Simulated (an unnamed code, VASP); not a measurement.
# TiS3 in two plane-wave programs

Aim: how closely do two programs agree when they are given the same cell, functional and k mesh? The two relaxations start from unlike cells of this crystal (the structure described is the unnamed code's start), so only their ends are compared.

Calculated with the unnamed code; plane waves, with VASP 6.6.1 beside it; PBEsol with D3(BJ).

## Step 1: The structure

Symmetry: P2_1/m, No. 11, monoclinic system. The conventional cell has a = 5.033 Å, b = 3.417 Å, c = 8.973 Å, α = 90.00°, β = 96.83°, γ = 90.00°. Ti has 8 S at 2.46 to 2.67 Å nearest. Nearest to S lie 1 S at 2.03 Å and 2 Ti at 2.49 Å. Nearest to S lie 4 Ti at 2.46 to 2.67 Å. Nearest to S lie 1 S at 2.03 Å and 2 Ti at 2.49 Å. Farther neighbours and most contacts between anions are not listed.

Structure file:

```xyz
8
Lattice="5.0332 0.0000 0.0000 0.0000 3.4165 0.0000 -1.0673 0.0000 8.9095" Properties=species:S:1:pos:R:3 pbc="T T T"
Ti    0.7227    2.5624    5.7860
Ti    3.2431    0.8541    3.1234
S     4.2511    2.5624    1.6126
S    -0.2852    0.8541    7.2969
S     0.7237    0.8541    4.0201
S     3.2422    2.5624    4.8894
S     1.7407    0.8541    7.2837
S     2.2252    2.5624    1.6258
```

## Step 2: VASP: relaxation of cell and atoms, PBEsol with D3(BJ)

The relaxed volume is the usual yardstick between codes: in a stiff, nearly cubic crystal its relative difference is about their pressure difference at one cell divided by the bulk modulus.

Lines of VASP's logs that name or quote its potential files are left out.

INCAR reads:

```
SYSTEM = TiS3
PREC = Accurate
ENCUT = 500
EDIFF = 1E-07
NELM = 120
ISMEAR = 0
SIGMA = 0.01
LREAL = .FALSE.
ALGO = Normal
GGA = PS
IVDW = 12
NBANDS = 38
LASPH = .TRUE.
LORBIT = 11
LWAVE = .FALSE.
LCHARG = .FALSE.
ISIF = 3
IBRION = 2
NSW = 80
EDIFFG = -0.005
GGA_COMPAT = .FALSE.
NELMIN = 4
KPAR = 2
```

POSCAR reads:

```
TiS3
1.0
    4.8124826676      0.0000000000     -0.0132924908
    0.0000000000      3.3248473303      0.0000000000
   -1.0437316310      0.0000000000      8.3861842884
Ti S
2 6
Direct
    0.2848460796      0.7500000000      0.6587084887
    0.7151539204      0.2500000000      0.3412915113
    0.8810217000      0.7500000000      0.1610743259
    0.1189783000      0.2500000000      0.8389256741
    0.2374172597      0.2500000000      0.4465874512
    0.7625827403      0.7500000000      0.5534125488
    0.5414081190      0.2500000000      0.8298080474
    0.4585918810      0.7500000000      0.1701919526
```

KPOINTS reads:

```
Automatic mesh
0
Gamma
6 10 4
0 0 0
```

Potentials, in the order of the species: Ti_sv and S (PBE family, release 64).

Run with:

```
$ mpirun -np 2 vasp_std
```

Numbers of over 12 decimals in the logs are rounded to 6 here.

Log:

```text
[banner, memory and clock lines left out]
running    2 mpi-ranks, on    1 nodes
 distrk:  each k-point on    1 cores,    2 groups
 distr:  one band on    1 cores,    1 groups

 POSCAR found type information on POSCAR TiS
 POSCAR found :  2 types and       8 ions
|                                                                             |
|               ----> ADVICE to this user running VASP <----                  |
|                                                                             |
|     You enforced a specific xc type in the INCAR file but a different       |
|     [... a line on the potential file left out ...]
|     I HOPE YOU KNOW WHAT YOU ARE DOING!                                     |
|                                                                             |

 LDA part: xc-table for (Slater+PW92), standard interpolation
 POSCAR, INCAR and KPOINTS ok, starting setup
 FFT: planning ... GRIDC
 FFT: planning ... GRID_SOFT
 FFT: planning ... GRID
 WAVECAR not read
 entering main loop
       N       E                     dE             d eps       ncg     rms          rms(c)
DAV:   1     0.650077425555E+03    0.65008E+03   -0.27888E+04  6424   0.157E+03
DAV:   2     0.436427808811E+02   -0.60643E+03   -0.58487E+03  6614   0.444E+02
DAV:   3    -0.499254364171E+02   -0.93568E+02   -0.90513E+02  9932   0.149E+02
DAV:   4    -0.570899791126E+02   -0.71645E+01   -0.71399E+01  9912   0.389E+01
DAV:   5    -0.574362354207E+02   -0.34626E+00   -0.34609E+00  9116   0.713E+00    0.280E+01
DAV:   6    -0.533925519436E+02    0.40437E+01   -0.46282E+01  9210   0.465E+01    0.176E+01
DAV:   7    -0.521966329764E+02    0.11959E+01   -0.28477E+01  8938   0.366E+01    0.108E+01
DAV:   8    -0.513661866013E+02    0.83045E+00   -0.34232E+00  8642   0.136E+01    0.320E+00
DAV:   9    -0.513930901162E+02   -0.26904E-01   -0.33062E-01 10156   0.267E+00    0.177E+00
DAV:  10    -0.513798238975E+02    0.13266E-01   -0.97048E-02  8622   0.207E+00    0.474E-01
DAV:  11    -0.513806405389E+02   -0.81664E-03   -0.14844E-02  8790   0.697E-01    0.364E-01
DAV:  12    -0.513795535732E+02    0.10870E-02   -0.57456E-03  8720   0.497E-01    0.775E-02
DAV:  13    -0.513795708430E+02   -0.17270E-04   -0.51387E-04  8636   0.117E-01    0.498E-02
DAV:  14    -0.513795656054E+02    0.52376E-05   -0.33500E-05  8530   0.338E-02    0.327E-02
DAV:  15    -0.513795633560E+02    0.22495E-05   -0.25694E-05  9386   0.312E-02    0.976E-03
DAV:  16    -0.513795631210E+02    0.23501E-06   -0.26459E-06  8760   0.786E-03    0.274E-03
DAV:  17    -0.513795631266E+02   -0.56425E-08   -0.98181E-07  7814   0.590E-03
   1 F= -.54230585E+02 E0= -.54230552E+02  d E =-.542306E+02
[...]
2 F= -.54230593E+02 E0= -.54230561E+02  d E =-.787752E-05
[...]
3 F= -.54230594E+02 E0= -.54230562E+02  d E =-.919433E-05
 curvature:  -0.37 expect dE=-0.270E-05 dE for cont linesearch -0.129E-06
 ZBRENT: interpolating
 opt :   0.6810  next Energy=   -54.230594 (dE=-0.931E-05)
 bond charge predicted
       N       E                     dE             d eps       ncg     rms          rms(c)
DAV:   1    -0.513785853340E+02   -0.12482E-03   -0.23719E-05  7624   0.477E-02    0.740E-03
DAV:   2    -0.513785851338E+02    0.20022E-06   -0.57262E-06  7970   0.198E-02    0.405E-03
DAV:   3    -0.513785848914E+02    0.24232E-06   -0.20011E-06  8292   0.949E-03    0.248E-03
DAV:   4    -0.513785847674E+02    0.12400E-06   -0.49547E-07  6974   0.507E-03    0.665E-04
DAV:   5    -0.513785846933E+02    0.74085E-07   -0.10270E-07  4670   0.136E-03
   4 F= -.54230594E+02 E0= -.54230561E+02  d E =-.898665E-05
 curvature:  -0.34 expect dE=-0.179E-05 dE for cont linesearch -0.155E-07
 trial: gam= 0.19303 g(F)=  0.424E-05 g(S)=  0.102E-05 ort = 0.100E-05 (trialstep = 0.936E+00)
 search vector abs. value=  0.647E-05
 reached required accuracy - stopping structural energy minimisation
```

OUTCAR, selected parts (step 2):

```text
ion  position               nearest neighbor table
   1  0.285  0.750  0.659-   5 2.43   5 2.43   7 2.43   7 2.43   4 2.46   4 2.46   6 2.56   6 2.57

  LATTYP: Found a simple monoclinic cell.
 ALAT       =     4.8125010251
 B/A-ratio  =     0.6908772202
 C/A-ratio  =     1.7560277437
 COS(beta)  =    -0.1262460539

 Subroutine GETGRP returns: Found  4 space group operations
 (whereof  2 operations were pure point group operations)

The static configuration has the point symmetry S_2 .
 The point group associated with its full space group is C_2h.

 Found     84 irreducible k-points:

   k-points           NKPTS =     84   k-points in BZ     NKDIM =     84   number of bands    NBANDS=     38

   dimension x,y,z NGX =    36 NGY =   24 NGZ =   64
   dimension x,y,z NGXF=    72 NGYF=   48 NGZF=  128

   ENCUT  =  500.0 eV  36.75 Ry    6.06 a.u.   8.77  6.06 15.41*2*pi/ulx,y,z

   NELECT =      60.0000    total number of electrons

 k-points in reciprocal lattice and weights: Automatic mesh
   0.00000000  0.00000000  0.00000000       0.004
   0.16666667  0.00000000 -0.00000000       0.008
   0.33333333  0.00000000 -0.00000000       0.008
   0.50000000  0.00000000 -0.00000000       0.004
   0.00000000  0.10000000  0.00000000       0.008
   0.16666667  0.10000000 -0.00000000       0.017
   0.33333333  0.10000000 -0.00000000       0.017
   0.50000000  0.10000000 -0.00000000       0.008
   0.00000000  0.20000000  0.00000000       0.008
[...]
0.33333333  0.50000000  0.50000000       0.008
   0.50000000  0.50000000  0.50000000       0.004

 Edisp (eV)   -2.85213

 average (electrostatic) potential at core
       1 -73.9132       2 -73.9132       3 -85.1507       4 -85.1507       5 -84.2430
       6 -84.2430       7 -85.1797       8 -85.1797

 E-fermi :   7.0145

 k-point     1 :       0.0000    0.0000    0.0000
  band No.  band energies     occupation
    ...
     26       5.9868      2.00000
     27       6.2612      2.00000
     28       6.4140      2.00000
     29       6.8211      2.00000
     30       7.0153      0.90058
     31       7.1752      0.00000
     32       7.4819      0.00000
     33       9.2471      0.00000
     34       9.4625      0.00000
     35       9.6948      0.00000
    ...

 k-point     2 :       0.1667    0.0000   -0.0000
  band No.  band energies     occupation
    ...
     26       5.9677      2.00000
     27       6.2922      2.00000
     28       6.4298      2.00000
     29       6.4937      2.00000
     30       7.0068      1.72045
     31       7.2574      0.00000
     32       7.5204      0.00000
     33       8.8460      0.00000
     34       9.1061      0.00000
     35       9.5910      0.00000
    ...

 k-point     3 :       0.3333    0.0000   -0.0000
  band No.  band energies     occupation
    ...
     26       5.4561      2.00000
     27       6.1635      2.00000
     28       6.4686      2.00000
     29       6.4948      2.00000
     30       6.8363      2.00000
     31       7.4316      0.00000
     32       7.5938      0.00000
     33       8.1513      0.00000
     34       8.6632      0.00000
     35       8.8392      0.00000
    ...

 Edisp (eV)   -2.85201

  Total       0.00889     0.00609    -0.00392     0.00000     0.00000     0.00433
  in kB       0.10627     0.07277    -0.04681     0.00000     0.00000     0.05168
  external pressure =        0.04 kB  Pullay stress =        0.00 kB

  energy-cutoff  :      500.00
  volume of cell :      134.09
      direct lattice vectors                 reciprocal lattice vectors
     4.812334481  0.000000000 -0.013182580     0.207870222  0.000000000  0.025870424
     0.000000000  3.324407284  0.000000000     0.000000000  0.300805501  0.000000000
    -1.043512124  0.000000000  8.384674976     0.000326818  0.000000000  0.119305881

 POSITION                                       TOTAL-FORCE (eV/Angst)
 -----------------------------------------------------------------------------------
      0.68350      2.49331      5.51941         0.001377     -0.000000      0.001787
      3.08532      0.83110      2.85208        -0.001377     -0.000000     -0.001787
      4.07166      2.49331      1.33888         0.001519     -0.000000     -0.004633
     -0.30284      0.83110      7.03261        -0.001519     -0.000000      0.004633
      0.67655      0.83110      3.74147         0.000308      0.000000     -0.000928
      3.09227      2.49331      4.63002        -0.000308     -0.000000      0.000928
      1.73954      0.83110      6.95047         0.003479      0.000000      0.001420
      2.02928      2.49331      1.42102        -0.003479     -0.000000     -0.001420
 -----------------------------------------------------------------------------------
    total drift:                               -0.000000      0.000000     -0.000000

  FREE ENERGIE OF THE ION-ELECTRON SYSTEM (eV)
  ---------------------------------------------------
  free  energy   TOTEN  =       -54.2305936859 eV

  energy  without entropy=      -54.2305292039  energy(sigma->0) =      -54.23056144

 reached required accuracy - stopping structural energy minimisation

 total charge
# of ion       s       p       d       tot
------------------------------------------
    1        2.176   6.183   1.935  10.294
    2        2.176   6.183   1.935  10.294
    3        1.371   2.295   0.000   3.666
    4        1.371   2.295   0.000   3.666
    5        1.333   2.388   0.000   3.721
    6        1.333   2.388   0.000   3.721
    7        1.369   2.306   0.000   3.675
    8        1.369   2.306   0.000   3.675
--------------------------------------------------
tot         12.498  26.343   3.870  42.711

[... 3 further parts left out ...]
```

CONTCAR:

```
TiS3
   1.00000000000000
     4.8123344812814572    0.0000000000000000   -0.0131825800102275
     0.0000000000000000    3.3244072841662242    0.0000000000000000
    -1.0435121236414624    0.0000000000000000    8.3846749755204630
  Ti              S
     2     6
Direct
     0.2848697641630434    0.7500000000000000    0.6587216080135287
     0.7151302358369567    0.2500000000000000    0.3412783919864714
     0.8810138553306542    0.7500000000000000    0.1610674952358559
     0.1189861446693458    0.2500000000000000    0.8389325047641440
     0.2374284009292395    0.2500000000000000    0.4466002265216624
     0.7625715990707606    0.7500000000000000    0.5533997734783377
     0.5414099601486791    0.2500000000000000    0.8298008441606703
     0.4585900398513209    0.7500000000000000    0.1701991558393297
```

This run has no spin polarisation, so a moment on Ti, if there is one, isn't seen.

[end of part 1 of 2]

[Lines on the potential files, build, host, timing and source positions are cut from VASP's logs without a mark.]

[Logs are printed without paths, hosts, clocks, repeated set-up lines and the standing remarks that a program may print on its own settings, such as how far it seeks lower states.]

[Hosts, paths, dates, database ids (printed as entryN), source tags and the programs' standing remarks are cut or masked in the printed files.]

[VASP runs that did not converge can be left out without a line of their own.]
